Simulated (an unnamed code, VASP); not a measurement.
# Cross-check of HfMo2 between VASP and the unnamed code

One calculation is typed for both programs; each brings its own data sets. How far apart do they land? The cell is taken from a series of runs on this material, whose earlier steps may have relaxed, scaled, displaced or heated it; both programs get it as it stands.

Main program and level: unnamed code; plane waves, with VASP 6.6.1 beside it; PBE and r2SCAN.

### 1. Starting point

Symmetry: Fd-3m, No. 227, cubic system. Conventional cell: a = 7.550 Å, b = 7.550 Å, c = 7.550 Å, α = 90.00°, β = 90.00°, γ = 90.00°. Nearest to Hf lie 12 Mo at 3.13 Å and 4 Hf at 3.27 Å. Nearest to Mo lie 6 Mo at 2.67 Å and 6 Hf at 3.13 Å. Farther neighbours are not listed.

### 2. The unnamed code: relaxation of cell and atoms, PBE

The unnamed code runs on its PAW soft_1 files.

The relaxed volume is the usual yardstick between codes: in a stiff, nearly cubic crystal its relative difference is about their pressure difference at one cell divided by the bulk modulus.

Contents of input.yaml:

```yaml
crystal:
  lattice:
    - [0.0, 3.775, 3.775]
    - [3.775, 0.0, 3.775]
    - [3.775, 3.775, 0.0]
  atoms:
    - { symbol: Hf, position: [0.0, 0.0, 0.0] }
    - { symbol: Hf, position: [0.25, 0.25, 0.25] }
    - { symbol: Mo, position: [0.625, 0.625, 0.625] }
    - { symbol: Mo, position: [0.125, 0.625, 0.625] }
    - { symbol: Mo, position: [0.625, 0.625, 0.125] }
    - { symbol: Mo, position: [0.625, 0.125, 0.625] }
kpoints:
  mp_grid: { grid: [8, 8, 8] }
scf:
  occupations: { method: fermi_dirac, width: 0.05 }
hamiltonian:
  xc: pbe
  pseudopotentials: { kind: paw, paw: { folder: soft_1 } }
relax:
  f_tol: 0.01
  max_steps: 60
  cell: { stress_tol: 0.02 }
output:
  forces: true
  stress: true
```

The run is started by

```
$ dft run input.yaml --threads 4 --pin off --max-ram 10240MiB --backend cpu --events-out ev --progress --plain --runs-dir out
```

Numbers of over 12 decimals in the logs are rounded to 6 here.

The program printed:

```text
Engine: dft, aarch64-unknown-linux-gnu
Pseudopotentials: kind: paw
Pseudopotential: Hf, paw, valence charge 26, recommended cutoff 420 eV (normal), soft_1/Hf.paw
Pseudopotential: Mo, paw, valence charge 14, recommended cutoff 420 eV (normal), soft_1/Mo.paw
Functional definition: PBE
  parameter kappa = 0.804
  parameter beta = 0.066725
  exchange = pbe_x(kappa = kappa, mu = beta*pi^2/3)
  correlation = pbe_c(beta = beta)
Crystal: 6 atoms, lattice volume = 107.592 Å³
Basis set: ecut = 420 eV, 2085 PW (Γ), exchange–correlation on 72×72×72 points (8 copies of the dense FFT grid, shifted against one another)
Bands: 65, of which v1, the nominal top of the filled ones, is band 54 counted from 1 (53 counted from 0)
Symmetry: 48 space group operations
Space group: Fd-3m (ITA 227), of the structure as read, at distance tolerance 4.8e-5 Å
k-points: 29 of 512
Non-local potential: Hf, projectors of the file, l = 0: 3, l = 1: 2, l = 2: 2, l = 3: 3
Non-local potential: Mo, projectors of the file, l = 0: 3, l = 1: 2, l = 2: 2, l = 3: 1
PAW form: soft (Blöchl's): semilocal exchange-correlation on the pseudo side does not see the compensation charge
PAW one-centre angular grid: Hf, 590 points (default); XC on 64 Gauss nodes
PAW one-centre angular grid: Mo, 590 points (default); XC on 64 Gauss nodes
Initial density: superposition of atomic densities (chi_scale 0.1, normalization cell, long waves kept (reshape's long-wave potential 0.00 eV rms))
Initial wavefunctions: pseudopotential atomic-orbital guess
Functional: x = pbe(κ = 0.804, μ = 0.219515), c = pbe(β = 0.066725)
SCF iter   1: F=—  HF=-51288.566956 eV  |F-HF|=—  |Δ(HF+E_count)|=         —  Δρ=2.10e-1  dr2=1.37e2  ethr=3.10e-3  ⟨swp⟩=4.9  Hψ=5489  notcnv=0  defer=7
preconditioner: auto → Kerker (q_TF=auto, 2.730 Å⁻¹)  [metal: Δε(μ)=0.034 eV  Ē_g=20.043 eV  σ=0.050 eV  W_gap=0.17  n_scr=26 (ndim 8)  ℏωp=35.1 eV  f_vac=0.000  D(μ)=4.26/eV (n_scr^D=26)]
SCF iter   2: F=—  HF=-51274.962739 eV  |F-HF|=—  |Δ(HF+E_count)|=    1.36e1  Δρ=1.13e-1  dr2=3.82e1  ethr=3.10e-3  ⟨swp⟩=3.0  Hψ=3994  notcnv=0  defer=63
SCF iter   3: F=—  HF=-51270.244748 eV  |F-HF|=—  |Δ(HF+E_count)|=    4.72e0  Δρ=2.20e-2  dr2=6.91e-1  ethr=3.10e-3  ⟨swp⟩=3.2  Hψ=4670  notcnv=0  defer=50
SCF iter   4: F=—  HF=-51269.653238 eV  |F-HF|=—  |Δ(HF+E_count)|=   5.92e-1  Δρ=1.42e-2  dr2=1.57e-1  ethr=6.40e-4  ⟨swp⟩=2.2  Hψ=4003  notcnv=0  defer=46
SCF iter   5: F=—  HF=-51269.646940 eV  |F-HF|=—  |Δ(HF+E_count)|=   6.30e-3  Δρ=3.21e-3  dr2=1.41e-2  ethr=1.46e-4  ⟨swp⟩=2.2  Hψ=3579  notcnv=0  defer=46
SCF iter   6: F=—  HF=-51269.644959 eV  |F-HF|=—  |Δ(HF+E_count)|=   1.98e-3  Δρ=1.18e-3  dr2=9.49e-4  ethr=1.31e-5  ⟨swp⟩=2.1  Hψ=3412  notcnv=0  defer=46
SCF iter   7: F=—  HF=-51269.644857 eV  |F-HF|=—  |Δ(HF+E_count)|=   1.01e-4  Δρ=1.84e-4  dr2=3.21e-5  ethr=8.78e-7  ⟨swp⟩=2.2  Hψ=2726  notcnv=0  defer=46
SCF iter   8: F=—  HF=-51269.644876 eV  |F-HF|=—  |Δ(HF+E_count)|=   1.90e-5  Δρ=1.09e-4  dr2=1.33e-5  ethr=2.97e-8  ⟨swp⟩=2.4  Hψ=3447  notcnv=0  defer=46
SCF iter   9: F=—  HF=-51269.644872 eV  |F-HF|=—  |Δ(HF+E_count)|=   4.19e-6  Δρ=3.54e-5  dr2=1.34e-6  ethr=1.23e-8  ⟨swp⟩=2.0  Hψ=2700  notcnv=0  defer=46
SCF iter  10: F=-51269.644872 eV  HF=-51269.644872 eV  |F-HF|=6.63e-9  |Δ(HF+E_count)|=   4.28e-7  Δρ=4.19e-6  dr2=1.62e-8  ethr=9.26e-11  ⟨swp⟩=4.4  Hψ=9392  notcnv=0
SCF 1 converged in 10 iterations: F = -51269.644872 eV  dr2 = 1.62e-8
  greatest PAW one-centre occupation: 0.999 electrons in one spin orbital (limit 2), on the Mo atom at site 3 (counted from 0), in its partial waves of l = 0
relax step   1: F+E_penalty+E_count = -51269.64487179 eV  Δ(F+E_penalty+E_count) = +0.000e0 eV  max|allowed force component| = 6.939e-18 eV/Å  Δτ_max = 0.0000 Å  P = +1.712 GPa  Ω = 107.592 Å³  (10 SCF iters, dr2 threshold 1.00e-7 eV, accepted)
[...]
relax step   2: F+E_penalty+E_count = -51269.63220277 eV  Δ(F+E_penalty+E_count) = +1.267e-2 eV  max|allowed force component| = 5.166e-17 eV/Å  Δτ_max = 0.0000 Å  P = -3.040 GPa  Ω = 110.255 Å³  energy of the carried Pulay correction = -8.085e-4 eV  (6 SCF iters, dr2 threshold 6.00e-7 eV, rejected (line search))
[...]
relax step   3: F+E_penalty+E_count = -51269.64946872 eV  Δ(F+E_penalty+E_count) = -4.597e-3 eV  max|allowed force component| = 2.930e-17 eV/Å  Δτ_max = 0.0000 Å  P = -0.042 GPa  Ω = 108.537 Å³  energy of the carried Pulay correction = -2.890e-4 eV  (10 SCF iters, accepted)
[...]
relax step   4: F+E_penalty+E_count = -51269.64947856 eV  Δ(F+E_penalty+E_count) = -9.846e-6 eV  max|allowed force component| = 4.356e-17 eV/Å  Δτ_max = 0.0000 Å  P = -0.001 GPa  Ω = 108.514 Å³  energy of the carried Pulay correction = -2.821e-4 eV  (6 SCF iters, dr2 threshold 4.32e-9 eV, accepted)
[...]
relax step   5: F+E_penalty+E_count = -51269.64975931 eV  Δ(F+E_penalty+E_count) = -2.807e-4 eV  max|allowed force component| = 3.778e-17 eV/Å  Δτ_max = 0.0000 Å  P = -0.001 GPa  Ω = 108.514 Å³  stress off target by 1.17e-3 GPa  SCF on the basis re-selected at this cell (its energy is not comparable with the rows above)  (6 SCF iters)
basis re-selected at this cell: Δ(F+E_penalty+E_count) = -2.807e-4 eV, ΔP = -0.001 GPa vs the last step (what re-selecting the basis moved, of the pressure what is left beyond the Pulay correction that the steps carried, after the strain that the cell walked since its last selection, with what the two solves' SCF thresholds leave and, on support functions, any second-order correction that the steps lacked; it is no m [...]
SCF converged after 6 iterations
Free energy (F): -51269.649759 eV
Harris-Foulkes:  -51269.649759 eV  (|F-HF|=4.37e-11)
Internal energy: -51269.631670 eV  (E = F + TS)
E sigma→0 (E₀):  -51269.640714 eV
Entropy (-TS):   -0.018090 eV (-3.015 meV/atom)
Fermi energy:    19.182773 eV
--- Per-component energies (eV) ---
  E_band       = -252.209592
  E_kinetic    = 2501.422593
  E_local      = -16159.163797  (includes V_loc(G=0)·N_el)
  E_nonlocal   = 712.613711
  E_hartree    = 7418.507797
  E_xc         = -1236.853953
  E_vxc        = -1386.914392  (∫ρ·V_xc dr)
  E_paw        = -28241.729452  (= ΣΔE_a)
  E_vpaw       = -757.183658  (= ΣTr[D̂ρ^β])
  E_aug_tail   = 0.000407  (compensation charges beyond the density's cutoff)
  E_ewald      = -16264.428976
  E_smearing   = -0.018090  (= −TS)
  E_closure    = -0.000000  (closes the sum)
  Σ components = -51269.649759   (vs F -51269.649759, Δ=0.00e0)
--- Forces (eV/Å), atoms counted from 1 ---
  atom   1  Hf     0.00000000     0.00000000     0.00000000
  atom   2  Hf    -0.00000000    -0.00000000    -0.00000000
  atom   3  Mo    -0.00000000     0.00000000     0.00000000
  atom   4  Mo    -0.00000000     0.00000000     0.00000000
  atom   5  Mo    -0.00000000    -0.00000000    -0.00000000
  atom   6  Mo    -0.00000000     0.00000000     0.00000000
  max |Σ_I F_I| component: 1.16e-17 eV/Å
--- Stress (GPa, compression-positive) ---
       -0.001171       0.000000       0.000000
        0.000000      -0.001171       0.000000
        0.000000       0.000000      -0.001171
  P = ⅓ Tr σ = -0.0012 GPa (-0.012 kbar)
--- Relaxed structure (4 steps of the walk, 3 accepted, 1 SCFs on fresh bases) ---
  F+E_penalty+E_count = -51269.64975931 eV   max|allowed force component| = 3.778e-17 eV/Å   (the final SCF, on the basis selected at the relaxed cell)
  cell:  # Å, volume = 108.5140 Å³
    - [0, 3.785751, 3.785751]
    - [3.785751, 0, 3.785751]
    - [3.785751, 3.785751, 0]
  atoms:
    - { symbol: Hf, position: [0, 0, 0] }
    - { symbol: Hf, position: [0.25, 0.25, 0.25] }
    - { symbol: Mo, position: [0.625000, 0.625000, 0.625000] }
    - { symbol: Mo, position: [0.125, 0.625000, 0.625000] }
    - { symbol: Mo, position: [0.625000, 0.625000, 0.125] }
    - { symbol: Mo, position: [0.625000, 0.125, 0.625000] }
```

It took 14 s on 4 threads of Arm Neoverse V2, shared host; peak memory 0.56 GiB.

[end of part 1 of 2]

[Lines on the potential files, build, host, timing and source positions are cut from VASP's logs without a mark.]

[Logs are printed without paths, hosts, clocks, repeated set-up lines and the standing remarks that a program may print on its own settings, such as how far it seeks lower states.]

[Hosts, paths, dates, database ids (printed as entryN), source tags and the programs' standing remarks are cut or masked in the printed files.]

[VASP runs that did not converge can be left out without a line of their own.]
